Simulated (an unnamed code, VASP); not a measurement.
# Cross-check of Al2O3 between VASP and the unnamed code, part 2 of 3

Aim: how closely do two programs agree when they are given the same cell, functional and k mesh? The cell is taken from a series of runs on this material, whose earlier steps may have relaxed, scaled, displaced or heated it; both programs get it as it stands.

VASP 6.6.1 and the unnamed code.

So far: Starting point; VASP: zone-centre phonons, PBEsol.

## Step 2: VASP: zone-centre phonons, PBEsol (continued)

Level of this step: PBEsol; plane waves and PAW (Al, O) (VASP).

Parts of OUTCAR (step 2):

```text
ion  position               nearest neighbor table
   1  0.426  0.330  0.500-  10 1.68   8 1.80   8 1.80   5 1.81   3 3.18   3 3.18   3 3.18   3 3.18
                             2 3.36
   2  0.574  0.670  0.500-  10 1.68   7 1.80   7 1.80   9 1.81   4 3.18   4 3.18   4 3.18   4 3.18
                             1 3.36
   3  0.926  0.170  0.000-   6 1.68   5 1.80   5 1.80   8 1.81   1 3.18   1 3.18   1 3.18   1 3.18
                             4 3.36
   4  0.074  0.830  0.000-   6 1.68   9 1.80   9 1.80   7 1.81   2 3.18   2 3.18   2 3.18   2 3.18
                             3 3.36
   5  0.747  0.226  0.500-   3 1.80   3 1.80   1 1.81
   6  0.000  0.000  0.000-   3 1.68   4 1.68
   7  0.753  0.726  0.000-   2 1.80   2 1.80   4 1.81
   8  0.247  0.274  0.000-   1 1.80   1 1.80   3 1.81
   9  0.253  0.774  0.500-   4 1.80   4 1.80   2 1.81
  10  0.500  0.500  0.500-   1 1.68   2 1.68

  LATTYP: Found a simple orthorhombic cell.
 ALAT       =     3.0030125363
 B/A-ratio  =     1.5537710012
 C/A-ratio  =     3.2182224525

 Subroutine GETGRP returns: Found  8 space group operations
 (whereof  4 operations were pure point group operations)

The static configuration has the point symmetry C_2h.
 The point group associated with its full space group is D_2h.

 Found     24 irreducible k-points:

   k-points           NKPTS =     24   k-points in BZ     NKDIM =     24   number of bands    NBANDS=     34

   dimension x,y,z NGX =    40 NGY =   80 NGZ =   24
   dimension x,y,z NGXF=    80 NGYF=  160 NGZF=   48

   ENCUT  =  600.0 eV  44.10 Ry    6.64 a.u.   9.32 19.30  6.00*2*pi/ulx,y,z

   NELECT =      48.0000    total number of electrons

 k-points in reciprocal lattice and weights: Automatic mesh
   0.00000000  0.00000000  0.00000000       0.021
   0.25000000  0.00000000  0.00000000       0.042
   0.50000000  0.00000000  0.00000000       0.021
   0.00000000  0.50000000  0.00000000       0.021
   0.25000000  0.50000000  0.00000000       0.042
   0.50000000  0.50000000  0.00000000       0.021
   0.00000000  0.00000000  0.16666667       0.042
   0.25000000  0.00000000  0.16666667       0.083
   0.50000000  0.00000000  0.16666667       0.042
[...]
0.25000000  0.50000000  0.50000000       0.042
   0.50000000  0.50000000  0.50000000       0.021

 average (electrostatic) potential at core
       1 -75.8915       2 -75.8915       3 -75.8915       4 -75.8915       5 -72.4599
       6 -70.6582       7 -72.4599       8 -72.4599       9 -72.4599      10 -70.6582

  Total       -0.1272981      0.1529995     -0.1052797     -0.0000000      0.0000000      0.0000000
  in kB       -1.5061141      1.8101982     -1.2456061     -0.0000000      0.0000000      0.0000000
[...]
2.680349  6.474340  1.501506    -0.048502   -0.247500   -0.000000
      4.318642  1.642159  0.000000    -0.048502    0.247500    0.000000
      0.347352  8.022203  0.000000    -0.048502    0.247500    0.000000
      3.483498  2.180254  1.501506     0.003685   -0.007962    0.000000
      0.000000  0.000000  0.000000     0.118572   -0.598806   -0.000000
      3.515492  7.012436  0.000000     0.003685    0.007962   -0.000000
      1.150501  2.651927  0.000000     0.003685    0.007962    0.000000
      1.182495  7.484108  1.501506     0.003685   -0.007962    0.000000
      2.332997  4.832181  1.501506     0.118572    0.598806    0.000000

   2 f  =   32.376243 THz   203.425933 2PiTHz 1079.955214 cm-1   133.897321 meV
             X         Y         Z           dx          dy          dz
      1.985645  3.190022  1.501506     0.063500    0.214223   -0.000000
      2.680349  6.474340  1.501506     0.063500    0.214223   -0.000000
      4.318642  1.642159  0.000000    -0.063500    0.214223    0.000000
      0.347352  8.022203  0.000000    -0.063500    0.214223    0.000000
      3.483498  2.180254  1.501506    -0.014986    0.029977   -0.000000
      0.000000  0.000000  0.000000     0.134900   -0.616205    0.000000
      3.515492  7.012436  0.000000     0.014986    0.029977    0.000000
      1.150501  2.651927  0.000000     0.014986    0.029977    0.000000
      1.182495  7.484108  1.501506    -0.014986    0.029977   -0.000000
      2.332997  4.832181  1.501506    -0.134900   -0.616205    0.000000

   3 f  =   26.009188 THz   163.420550 2PiTHz  867.573139 cm-1   107.565312 meV
             X         Y         Z           dx          dy          dz
      1.985645  3.190022  1.501506    -0.025121   -0.318038    0.000000
      2.680349  6.474340  1.501506     0.025121    0.318038   -0.000000
      4.318642  1.642159  0.000000     0.025121   -0.318038   -0.000000
      0.347352  8.022203  0.000000    -0.025121    0.318038   -0.000000
      3.483498  2.180254  1.501506    -0.288529    0.254897   -0.000000
      0.000000  0.000000  0.000000     0.000000    0.000000   -0.000000
      3.515492  7.012436  0.000000    -0.288529   -0.254897   -0.000000
      1.150501  2.651927  0.000000     0.288529    0.254897   -0.000000
      1.182495  7.484108  1.501506     0.288529   -0.254897    0.000000
      2.332997  4.832181  1.501506    -0.000000    0.000000   -0.000000

   4 f  =   22.652874 THz   142.332204 2PiTHz  755.618538 cm-1    93.684717 meV
             X         Y         Z           dx          dy          dz
      1.985645  3.190022  1.501506    -0.011561    0.160285    0.000000
      2.680349  6.474340  1.501506    -0.011561    0.160285    0.000000
      4.318642  1.642159  0.000000     0.011561    0.160285   -0.000000
      0.347352  8.022203  0.000000     0.011561    0.160285    0.000000
      3.483498  2.180254  1.501506     0.404961   -0.240892    0.000000
      0.000000  0.000000  0.000000    -0.001505    0.065598    0.000000
      3.515492  7.012436  0.000000    -0.404961   -0.240892   -0.000000
      1.150501  2.651927  0.000000    -0.404961   -0.240892    0.000000
      1.182495  7.484108  1.501506     0.404961   -0.240892   -0.000000
      2.332997  4.832181  1.501506     0.001505    0.065598   -0.000000

   5 f  =   21.515839 THz   135.188002 2PiTHz  717.691131 cm-1    88.982319 meV
             X         Y         Z           dx          dy          dz
      1.985645  3.190022  1.501506    -0.239642   -0.235218   -0.000000
      2.680349  6.474340  1.501506     0.239642    0.235218    0.000000
      4.318642  1.642159  0.000000    -0.239642    0.235218    0.000000
      0.347352  8.022203  0.000000     0.239642   -0.235218   -0.000000
      3.483498  2.180254  1.501506     0.288157   -0.232830   -0.000000
      0.000000  0.000000  0.000000    -0.000000    0.000000   -0.000000
      3.515492  7.012436  0.000000    -0.288157   -0.232830   -0.000000
      1.150501  2.651927  0.000000     0.288157    0.232830    0.000000
      1.182495  7.484108  1.501506    -0.288157    0.232830    0.000000
      2.332997  4.832181  1.501506    -0.000000   -0.000000    0.000000

   6 f  =   20.946237 THz   131.609087 2PiTHz  698.691253 cm-1    86.626636 meV
             X         Y         Z           dx          dy          dz
      1.985645  3.190022  1.501506     0.244856   -0.003865    0.000000
      2.680349  6.474340  1.501506     0.244856   -0.003865   -0.000000
      4.318642  1.642159  0.000000     0.244856    0.003865    0.000000
      0.347352  8.022203  0.000000     0.244856    0.003865   -0.000000
      3.483498  2.180254  1.501506    -0.342996    0.265369   -0.000000
      0.000000  0.000000  0.000000     0.049934   -0.037862    0.000000
      3.515492  7.012436  0.000000    -0.342996   -0.265369    0.000000
      1.150501  2.651927  0.000000    -0.342996   -0.265369   -0.000000
      1.182495  7.484108  1.501506    -0.342996    0.265369    0.000000
      2.332997  4.832181  1.501506     0.049934    0.037862    0.000000

   7 f  =   20.637465 THz   129.669017 2PiTHz  688.391734 cm-1    85.349659 meV
             X         Y         Z           dx          dy          dz
      1.985645  3.190022  1.501506    -0.000000    0.000000   -0.264030
      2.680349  6.474340  1.501506    -0.000000    0.000000   -0.264030
      4.318642  1.642159  0.000000    -0.000000   -0.000000    0.264030
      0.347352  8.022203  0.000000    -0.000000   -0.000000    0.264030
      3.483498  2.180254  1.501506     0.000000   -0.000000   -0.424008
      0.000000  0.000000  0.000000    -0.000000    0.000000    0.031802
      3.515492  7.012436  0.000000     0.000000    0.000000    0.424008
      1.150501  2.651927  0.000000     0.000000    0.000000    0.424008
      1.182495  7.484108  1.501506     0.000000   -0.000000   -0.424008
      2.332997  4.832181  1.501506    -0.000000    0.000000   -0.031802

   8 f  =   20.609072 THz   129.490618 2PiTHz  687.444641 cm-1    85.232234 meV
             X         Y         Z           dx          dy          dz
      1.985645  3.190022  1.501506    -0.000000    0.000000    0.263282
      2.680349  6.474340  1.501506     0.000000   -0.000000   -0.263282
      4.318642  1.642159  0.000000     0.000000   -0.000000   -0.263282
      0.347352  8.022203  0.000000     0.000000    0.000000    0.263282
      3.483498  2.180254  1.501506     0.000000   -0.000000    0.425068
      0.000000  0.000000  0.000000     0.000000    0.000000    0.000000
      3.515492  7.012436  0.000000    -0.000000   -0.000000    0.425068
      1.150501  2.651927  0.000000     0.000000    0.000000   -0.425068
      1.182495  7.484108  1.501506    -0.000000    0.000000   -0.425068
      2.332997  4.832181  1.501506     0.000000    0.000000    0.000000

   9 f  =   20.061692 THz   126.051329 2PiTHz  669.186017 cm-1    82.968454 meV
             X         Y         Z           dx          dy          dz
      1.985645  3.190022  1.501506    -0.000000    0.000000   -0.302132
      2.680349  6.474340  1.501506     0.000000   -0.000000   -0.302132
      4.318642  1.642159  0.000000     0.000000    0.000000   -0.302132
      0.347352  8.022203  0.000000     0.000000    0.000000   -0.302132
      3.483498  2.180254  1.501506    -0.000000    0.000000    0.398303
      0.000000  0.000000  0.000000     0.000000   -0.000000   -0.011969
      3.515492  7.012436  0.000000    -0.000000   -0.000000    0.398303
      1.150501  2.651927  0.000000    -0.000000   -0.000000    0.398303
      1.182495  7.484108  1.501506    -0.000000    0.000000    0.398303
      2.332997  4.832181  1.501506     0.000000    0.000000   -0.011969
    [... 271 further lines ...]
      1.182495  7.484108  1.501506     0.000000   -0.000000   -0.279606
      2.332997  4.832181  1.501506     0.000000   -0.000000   -0.283021

 MACROSCOPIC STATIC DIELECTRIC TENSOR IONIC CONTRIBUTION
 ------------------------------------------------------
           3.018811     0.000000    -0.000000
           0.000000     1.740274     0.000000
          -0.000000     0.000000    10.950309
 ------------------------------------------------------

 ELASTIC MODULI CONTR FROM IONIC RELAXATION (kBar)
 Direction    XX          YY          ZZ          XY          YZ          ZX
 --------------------------------------------------------------------------------
 XX       -1263.8678   -546.3297   -550.6036     -0.0000      0.0000     -0.0000
 YY        -546.3297  -2632.5084   -168.9914     -0.0000     -0.0000     -0.0000
 ZZ        -550.6036   -168.9914   -981.6143     -0.0000      0.0000     -0.0000
 XY          -0.0000     -0.0000     -0.0000   -570.1563     -0.0000     -0.0000
 YZ           0.0000     -0.0000      0.0000     -0.0000   -288.1593     -0.0000
 ZX          -0.0000     -0.0000     -0.0000     -0.0000     -0.0000   -676.0626
 --------------------------------------------------------------------------------

 PIEZOELECTRIC TENSOR IONIC CONTR  for field in x, y, z        (C/m^2)
          XX          YY          ZZ          XY          YZ          ZX
  --------------------------------------------------------------------------------
  x    -0.00000     0.00000     0.00000     0.00000    -0.00000    -0.00000
  y    -0.00000    -0.00000    -0.00000     0.00000    -0.00000    -0.00000
  z    -0.00000    -0.00000    -0.00000    -0.00000     0.00000     0.00000
```

Energies printed during the response cycles are not total energies of the cell.

[end of part 2 of 3]

[Lines on the potential files, build, host, timing and source positions are cut from VASP's logs without a mark.]

[Logs are printed without paths, hosts, clocks, repeated set-up lines and the standing remarks that a program may print on its own settings, such as how far it seeks lower states.]

[Hosts, paths, dates, database ids (printed as entryN), source tags and the programs' standing remarks are cut or masked in the printed files.]

[VASP runs that did not converge can be left out without a line of their own.]
